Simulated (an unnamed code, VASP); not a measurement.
# Cross-check of SnTe between VASP and the unnamed code, part 2 of 2

Aim: how closely do two programs agree when they are given the same cell, functional and k mesh? The cell is taken from a series of runs on this material, whose earlier steps may have relaxed, scaled, displaced or heated it; both programs get it as it stands.

VASP 6.6.1 and the unnamed code.

So far: The starting structure; VASP: zone-centre phonons, LDA, pair 1; the unnamed code: zone-centre phonons, LDA, pair 1; Differences.

## 5. VASP: zone-centre phonons, LDA, pair 2

Level of this step: LDA; plane waves and PAW (Sn_d, Te) (VASP).

Second derivatives magnify differences that forces hide, and they need a tight electronic threshold. The cell compared in this pair holds 63.04 Å³, against 61.83 Å³ for the pair before.

Contents of INCAR:

```
SYSTEM = SnTe
PREC = Accurate
ENCUT = 500
EDIFF = 1E-08
NELM = 120
ISMEAR = 0
SIGMA = 0.01
LREAL = .FALSE.
ALGO = Normal
GGA = CA
NBANDS = 16
LORBIT = 11
LWAVE = .FALSE.
LCHARG = .FALSE.
ISIF = 2
IBRION = 8
LASPH = .TRUE.
GGA_COMPAT = .FALSE.
KPAR = 2
```

Contents of POSCAR:

```
SnTe
1.0
    0.0000000000      3.1588742125      3.1588742125
    3.1588742125      0.0000000000      3.1588742125
    3.1588742125      3.1588742125      0.0000000000
Sn Te
1 1
Direct
    0.0000000000      0.0000000000      0.0000000000
    0.5000000000      0.5000000000      0.5000000000
```

Contents of KPOINTS:

```
Automatic mesh
0
Gamma
12 12 12
0 0 0
```

PAW data sets: Sn_d and Te (LDA family, release 64).

Run with:

```sh
$ mpirun -np 2 vasp_std
```

Numbers of over 12 decimals in the logs are rounded to 6 here.

The program printed:

```text
[... set-up lines as in an earlier step ...]
 entering main loop
       N       E                     dE             d eps       ncg     rms          rms(c)
DAV:   1     0.120245308696E+03    0.12025E+03   -0.94020E+03  2336   0.139E+03
DAV:   2     0.116750387803E+01   -0.11908E+03   -0.11638E+03  2536   0.342E+02
DAV:   3    -0.861354742019E+01   -0.97811E+01   -0.97120E+01  2840   0.871E+01
DAV:   4    -0.887443553693E+01   -0.26089E+00   -0.26084E+00  2848   0.156E+01
[...]
DAV:  13    -0.881959970013E+01    0.23382E-07   -0.71184E-08  3320   0.184E-03    0.849E-03
DAV:  14    -0.881959965342E+01    0.46708E-07   -0.20214E-07  3072   0.475E-03    0.465E-04
DAV:  15    -0.881959965504E+01   -0.16207E-08   -0.14518E-08  2216   0.747E-04
   1 F= -.88195997E+01 E0= -.88195997E+01  d E =-.850457E-14
 Linear response reoptimize wavefunctions to high precision
DAV:   1    -0.881959965483E+01    0.21100E-09   -0.67626E-10  1816   0.300E-04
DAV:   2    -0.881959965479E+01    0.44110E-10   -0.99322E-11  1560   0.785E-05
 Linear response DOF=           2
 Linear response progress:
[...]
RMM:  14    -0.222917220552E+00    0.37841E-07    0.38031E-08 10881   0.302E-05    0.256E-05
RMM:  15    -0.222917197362E+00    0.23190E-07    0.20862E-08 10607   0.209E-05    0.118E-05
RMM:  16    -0.222917202732E+00   -0.53697E-08    0.68001E-09  9806   0.146E-05    0.841E-07
 first order change of Fermi-energy   0.43371E-03
 force on displaced ion       1 direction 1 :   0.217   0.000   0.000
 Linear response progress:
  Degree of freedom:   2/  2
       N       E                     dE             d eps       ncg     rms          rms(c)
RMM:   1    -0.481848998566E-01   -0.48185E-01    0.64657E-02 11141   0.860E-01
RMM:   2    -0.487367328731E-01   -0.55183E-03   -0.19944E-03  9809   0.215E-01    0.619E-02
RMM:   3    -0.488911951075E-01   -0.15446E-03   -0.16169E-04  9904   0.608E-02    0.465E-02
RMM:   4    -0.491202548973E-01   -0.22906E-03   -0.25099E-05  9823   0.298E-02    0.542E-03
[...]
RMM:  10    -0.491268367099E-01   -0.48900E-07    0.21940E-07 10747   0.149E-05    0.359E-06
RMM:  11    -0.491268179681E-01    0.18742E-07    0.28096E-08  9620   0.806E-06    0.112E-06
RMM:  12    -0.491268164602E-01    0.15080E-08    0.21342E-09  6756   0.512E-06    0.322E-07
 first order change of Fermi-energy  -0.51682E-03
 force on displaced ion       2 direction 1 :   0.213   0.000   0.000
 Linear response finished
```

From OUTCAR (step 5):

```text
  Total       -0.6956157     -0.6956157     -0.6956157      0.0000000      0.0000000      0.0000000
  in kB      -17.6788072    -17.6788072    -17.6788072      0.0000000      0.0000000      0.0000000
  external PRESSURE =     -17.6788072 kB  Pullay stress =       0.0000000 kB

 POSITION                                       TOTAL-FORCE (eV/Angst)
 -----------------------------------------------------------------------------------
      0.00000      0.00000      0.00000         0.000000     -0.000000      0.000000
      3.15887      3.15887      3.15887        -0.000000      0.000000     -0.000000
 -----------------------------------------------------------------------------------
    total drift:                               -0.000000      0.000000      0.000000

[... 1 part as in an earlier step ...]

[... 1 further part left out ...]
```

## 6. The unnamed code: zone-centre phonons, LDA, pair 2

The same cell, functional (in two slightly different forms), mesh and smearing now go to the unnamed code, which takes its cutoff from its data sets.

The cell is taken from a series of runs on this material, whose earlier steps may have relaxed, scaled, displaced or heated it; both programs get it as it stands.

Contents of input.yaml:

```yaml
crystal:
  lattice:
    - [0.0, 3.1588742125, 3.1588742125]
    - [3.1588742125, 0.0, 3.1588742125]
    - [3.1588742125, 3.1588742125, 0.0]
  atoms:
    - { symbol: Sn, position: [0.0, 0.0, 0.0] }
    - { symbol: Te, position: [0.5, 0.5, 0.5] }
kpoints:
  mp_grid: { grid: [12, 12, 12] }
hamiltonian:
  xc: lda
  pseudopotentials: { kind: paw, paw: { folder: soft_1 }, xc_functional: pbe }
scf:
  occupations: { method: gaussian, width: 0.01 }
output:
  eigenvalues: true
phonons:
  method: dfpt
```

Run with:

```sh
$ dft run input.yaml --threads 4 --pin off --max-ram 10240MiB --backend cpu --events-out ev --progress --plain --runs-dir out
```

The program printed:

```text
[...]
Crystal: 2 atoms, lattice volume = 63.042 Å³
Basis set: ecut = 420 eV, 1243 PW (Γ), exchange–correlation on 60×60×60 points (8 copies of the dense FFT grid, shifted against one another)
Bands: 19, of which v1, the nominal top of the filled ones, is band 15 counted from 1 (14 counted from 0)
Symmetry: 48 space group operations
k-points: 163 of 1728 (irreducible under 8 space group operations, time reversal used)
[...]
k-point 1: bands = [... 11 lower, 4.0519, 7.1644, 7.1644, 7.3792, 12.1970, 12.1970, 12.2009, 14.0162]
  k-point 2: bands = [... 11 lower, 3.3348, 7.1992, 7.1992, 7.8257, 11.5177, 11.5177, 11.5299, 14.0357]
  k-point 162: bands = [... 11 lower, 1.8225, 4.4938, 4.4938, 8.4318, 10.0513, 13.8678, 13.8678, 15.2285]
[...]
ASR residual: 3.356e-5 → 0.000e0 eV/Å²; symmetrization residual: 1.593e-5 eV/Å²
  ASR residual per site (eV/Å²): 3.36e-5 1.61e-5
  Γ frequencies (cm⁻¹): -36.19 -36.19 -36.19 0.00 0.00 0.00
[...]
[key lines of the parts left out:]
SCF converged after 8 iterations
Free energy (F): -12707.396192 eV
Fermi energy:    9.239021 eV
```

Run time: 23 s. Hardware: 4 threads of Arm Neoverse N1, shared host; peak memory 0.78 GiB.

## 7. Differences

What differs besides the data sets and the points named for the pairs above, as far as they apply: the data sets hold 30 valence electrons in the unnamed code (on its PAW soft_1 files) and 20 in VASP. Total energies have different zeros and are not compared.

Both answers:

```tsv
quantity	unnamed code	VASP	difference
optical mode 1 to 3 (imaginary, printed as negative) (cm⁻¹)	-36.2	-30.8	-5.4
```

Modes are paired by rising frequency, not by their patterns, so a pair may set unlike modes beside each other; they are those without the splitting of longitudinal modes.

## 8. Summary of results

* r.m.s. difference of the optical zone-centre modes, each program's sorted by frequency (zone-centre phonons, LDA, pair 1): 27 cm⁻¹
* r.m.s. difference of the optical zone-centre modes, each program's sorted by frequency (zone-centre phonons, LDA, pair 2): 5.4 cm⁻¹

**Reading.** The r.m.s. difference of the optical zone-centre modes, each program's sorted by frequency is 27 cm⁻¹ (zone-centre phonons, LDA, pair 1). The data sets hold unlike numbers of valence electrons (30 in the unnamed code and 20 in VASP), so part of the differences may come from the potentials. What causes the difference of the zone-centre phonons, LDA, pair 1 pair stays open here. Such differences can come from data sets, numerical settings and the points named under the comparisons, not from the functional's error against experiment.

[Lines on the potential files, build, host, timing and source positions are cut from VASP's logs without a mark.]

[Logs are printed without paths, hosts, clocks, repeated set-up lines and the standing remarks that a program may print on its own settings, such as how far it seeks lower states.]

[Hosts, paths, dates, database ids (printed as entryN), source tags and the programs' standing remarks are cut or masked in the printed files.]

[VASP runs that did not converge can be left out without a line of their own.]
